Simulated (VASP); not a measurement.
# LiC: how cutoff and mesh change the relaxed cell, part 2 of 2

How far does the relaxed cell of LiC depend on cutoff and k mesh? The starting structure is a measured crystal structure from the Crystallography Open Database. The first relaxation on each setting starts from this cell expanded by 3 % in volume.

VASP 6.6.1.

Results so far: reference 11.34 Å³ an atom; a cutoff of 500 eV 11.38 Å³ an atom; a 4×4×4 mesh 11.34 Å³ an atom.

**5. Relaxation with a cutoff of 850 eV**

Level of this step: PBEsol; plane waves and PAW (C, Li_sv) (VASP).

Against step 2 the input has ENCUT = 850. This run starts from the cell of an earlier relaxation, which isn't shown; the restart sets up the plane waves anew.

File INCAR:

```
SYSTEM = LiC
PREC = Accurate
ENCUT = 850
EDIFF = 1E-06
NELM = 100
ISMEAR = 0
SIGMA = 0.03
LREAL = .FALSE.
ALGO = Normal
GGA = PS
NBANDS = 13
LORBIT = 11
LWAVE = .FALSE.
LCHARG = .FALSE.
KPAR = 4
IBRION = 2
NSW = 50
ISIF = 3
EDIFFG = -0.004
```

File POSCAR:

```
LiC
1.0
   -1.7862453914      2.4055847160      2.6535299287
    1.7862453914     -2.4055847160      2.6535299287
    1.7862453914      2.4055847160     -2.6535299287
C Li
2 2
Direct
    0.8691500581      0.0000000000      0.8691500581
    0.1308499419      0.0000000000      0.1308499419
    0.2613352146      0.7613352146      0.5000000000
    0.7386647854      0.2386647854      0.5000000000
```

File KPOINTS:

```
Automatic mesh
0
Gamma
8 8 8
0 0 0
```

PAW data sets: C and Li_sv (PBE family, release 64).

Command:

```
mpirun -np 4 vasp_std
```

The program printed:

```text
[... set-up lines as in an earlier step ...]
 entering main loop
       N       E                     dE             d eps       ncg     rms          rms(c)
DAV:   1     0.546912691184E+02    0.54691E+02   -0.79879E+03  2470   0.149E+03
DAV:   2    -0.169821319976E+02   -0.71673E+02   -0.67045E+02  2977   0.267E+02
DAV:   3    -0.250866892685E+02   -0.81046E+01   -0.80535E+01  4644   0.602E+01
DAV:   4    -0.253170018467E+02   -0.23031E+00   -0.23011E+00  3265   0.126E+01
[...]
DAV:  11    -0.229623045507E+02   -0.24277E-04   -0.21178E-04  3323   0.106E-01    0.156E-02
DAV:  12    -0.229623059749E+02   -0.14242E-05   -0.13226E-05  3572   0.291E-02    0.482E-03
DAV:  13    -0.229623068439E+02   -0.86898E-06   -0.27700E-06  3020   0.119E-02
   1 F= -.22962307E+02 E0= -.22962307E+02  d E =-.229623E+02
[... from here on, the cycles between the ionic steps are left out ...]
   2 F= -.22962309E+02 E0= -.22962309E+02  d E =-.220425E-05
   3 F= -.22962309E+02 E0= -.22962309E+02  d E =-.184154E-05
   4 F= -.22962309E+02 E0= -.22962309E+02  d E =-.216968E-05
   5 F= -.22962310E+02 E0= -.22962310E+02  d E =-.106278E-05
   6 F= -.22962312E+02 E0= -.22962312E+02  d E =-.325083E-05
   7 F= -.22962310E+02 E0= -.22962310E+02  d E =-.132767E-05
   8 F= -.22962312E+02 E0= -.22962312E+02  d E =-.337292E-05
[...]
reached required accuracy - stopping structural energy minimisation
```

Run time: 33 s. Hardware: 4 MPI ranks of Intel Xeon 6975P-C (Granite Rapids), shared host; peak memory 1.2 GiB.

Parts of OUTCAR (step 5):

```text
  Total        0.0044692      0.0062156      0.0063332     -0.0000000      0.0000000      0.0000000
  in kB        0.1570947      0.2184822      0.2226146     -0.0000000      0.0000000      0.0000000
  external PRESSURE =       0.1993972 kB  Pullay stress =       0.0000000 kB

 POSITION                                       TOTAL-FORCE (eV/Angst)
 -----------------------------------------------------------------------------------
      0.00000      4.17918      0.00000        -0.000000      0.002894      0.000000
      0.00000      0.62952      0.00000        -0.000000     -0.002894      0.000000
      1.78630     -0.00000      1.38690         0.000000     -0.000000     -0.000563
      0.00000      2.40435      1.26627        -0.000000     -0.000000      0.000563
 -----------------------------------------------------------------------------------
    total drift:                               -0.000000     -0.000000      0.000000

  FREE ENERGIE OF THE ION-ELECTRON SYSTEM (eV)
  ---------------------------------------------------
  free  energy   TOTEN  =       -22.9623123865 eV

  energy  without entropy=      -22.9623123865  energy(sigma->0) =      -22.96231239

[... 2 parts as in an earlier step ...]

[... 2 further parts left out ...]
[key lines of the parts left out:]
E-fermi :   0.2770
```

With a cutoff of 850 eV the cell ends at 11.395 Å³ an atom, +0.45 % from the reference.

**6. Relaxation with a 10×10×10 mesh**

Against step 2 the input has a 10×10×10 mesh. This run starts from the cell of an earlier relaxation, which isn't shown; the restart sets up the plane waves anew.

INCAR, as its differences from that of step 5:

```diff
@@ -2,3 +2,3 @@
 PREC = Accurate
-ENCUT = 850
+ENCUT = 650
 EDIFF = 1E-06
```

File POSCAR:

```
LiC
1.0
   -1.7824573368      2.4012272116      2.6489953703
    1.7824573368     -2.4012272116      2.6489953703
    1.7824573368      2.4012272116     -2.6489953703
C Li
2 2
Direct
    0.8689279357      0.0000000000      0.8689279357
    0.1310720643      0.0000000000      0.1310720643
    0.2613917794      0.7613917794      0.5000000000
    0.7386082206      0.2386082206      0.5000000000
```

File KPOINTS:

```
Automatic mesh
0
Gamma
10 10 10
0 0 0
```

Command:

```
mpirun -np 4 vasp_std
```

The program printed:

```text
[... set-up lines as in an earlier step ...]
 entering main loop
       N       E                     dE             d eps       ncg     rms          rms(c)
DAV:   1     0.463301690267E+02    0.46330E+02   -0.69442E+03  4446   0.123E+03
DAV:   2    -0.173405123178E+02   -0.63671E+02   -0.60048E+02  5455   0.239E+02
DAV:   3    -0.251255479618E+02   -0.77850E+01   -0.77407E+01  8493   0.555E+01
DAV:   4    -0.253096436836E+02   -0.18410E+00   -0.18400E+00  5794   0.111E+01
[...]
DAV:  11    -0.229546753434E+02   -0.19920E-04   -0.22115E-04  6012   0.106E-01    0.158E-02
DAV:  12    -0.229546765665E+02   -0.12231E-05   -0.13249E-05  6274   0.286E-02    0.510E-03
DAV:  13    -0.229546773456E+02   -0.77911E-06   -0.28997E-06  5491   0.121E-02
   1 F= -.22954677E+02 E0= -.22954677E+02  d E =-.229547E+02
[...]
reached required accuracy - stopping structural energy minimisation
```

The job ended after 15 s (4 MPI ranks; peak memory 1.1 GiB; 57 s of CPU time).

OUTCAR, selected parts (step 6):

```text
  Total       -0.0016924      0.0047928     -0.0009843      0.0000000      0.0000000      0.0000000
  in kB       -0.0597887      0.1693206     -0.0347733      0.0000000      0.0000000      0.0000000
  external PRESSURE =       0.0249195 kB  Pullay stress =       0.0000000 kB

 POSITION                                       TOTAL-FORCE (eV/Angst)
 -----------------------------------------------------------------------------------
      0.00000      4.17299      0.00000        -0.000000      0.003221      0.000000
      0.00000      0.62947      0.00000         0.000000     -0.003221      0.000000
      1.78246      0.00000      1.38485        -0.000000      0.000000     -0.001604
      0.00000      2.40123      1.26414         0.000000      0.000000      0.001604
 -----------------------------------------------------------------------------------
    total drift:                               -0.000000      0.000000      0.000000

  FREE ENERGIE OF THE ION-ELECTRON SYSTEM (eV)
  ---------------------------------------------------
  free  energy   TOTEN  =       -22.9546773456 eV

  energy  without entropy=      -22.9546773456  energy(sigma->0) =      -22.95467735

[... 1 part as in an earlier step ...]

[... 3 further parts left out ...]
[key lines of the parts left out:]
E-fermi :   0.2239
```

With a 10×10×10 mesh the cell ends at 11.338 Å³ an atom, -0.05 % from the reference.

**7. All runs side by side**

```
               run  volume (Å³/atom)  change (%)  pressure left (GPa)  core minutes
         reference            11.344           -                -0.03          8.43
a cutoff of 500 eV            11.378         0.3                 0.02          6.09
      a 4×4×4 mesh            11.337       -0.06                 0.02          3.04
a cutoff of 850 eV            11.395        0.45                 0.02          13.5
   a 10×10×10 mesh            11.338       -0.05                  0.0          11.9
```

Core minutes are wall time times ranks, summed over the relaxations behind a row (those for a bulk modulus apart), on shared hosts.

**8. Summary of results**

| Quantity | Value |
| --- | --- |
| volume of the reference | 11.34 Å³/atom |
| volume against the reference, a cutoff of 500 eV | +0.30 % |
| volume against the reference, a 4×4×4 mesh | -0.06 % |
| volume against the reference, a cutoff of 850 eV | +0.45 % |
| volume against the reference, a 10×10×10 mesh | -0.05 % |

The volume moves most with a cutoff of 850 eV: +0.45 % against the reference (650 eV, 8×8×8 mesh). On finer settings it changes by +0.45 % with a cutoff of 850 eV and -0.05 % with a 10×10×10 mesh. The relaxations stop with up to 0.03 GPa left, which at a bulk modulus of 50 GPa, to name a scale, is 0.06 % of the volume, and more along a soft axis. Further runs on this material are not shown.

[Lines on the potential files, build, host, timing and source positions are cut from VASP's logs without a mark.]

[Logs are printed without paths, hosts, clocks, repeated set-up lines and the standing remarks that a program may print on its own settings, such as how far it seeks lower states.]

[Hosts, paths, dates, database ids (printed as entryN), source tags and the programs' standing remarks are cut or masked in the printed files.]
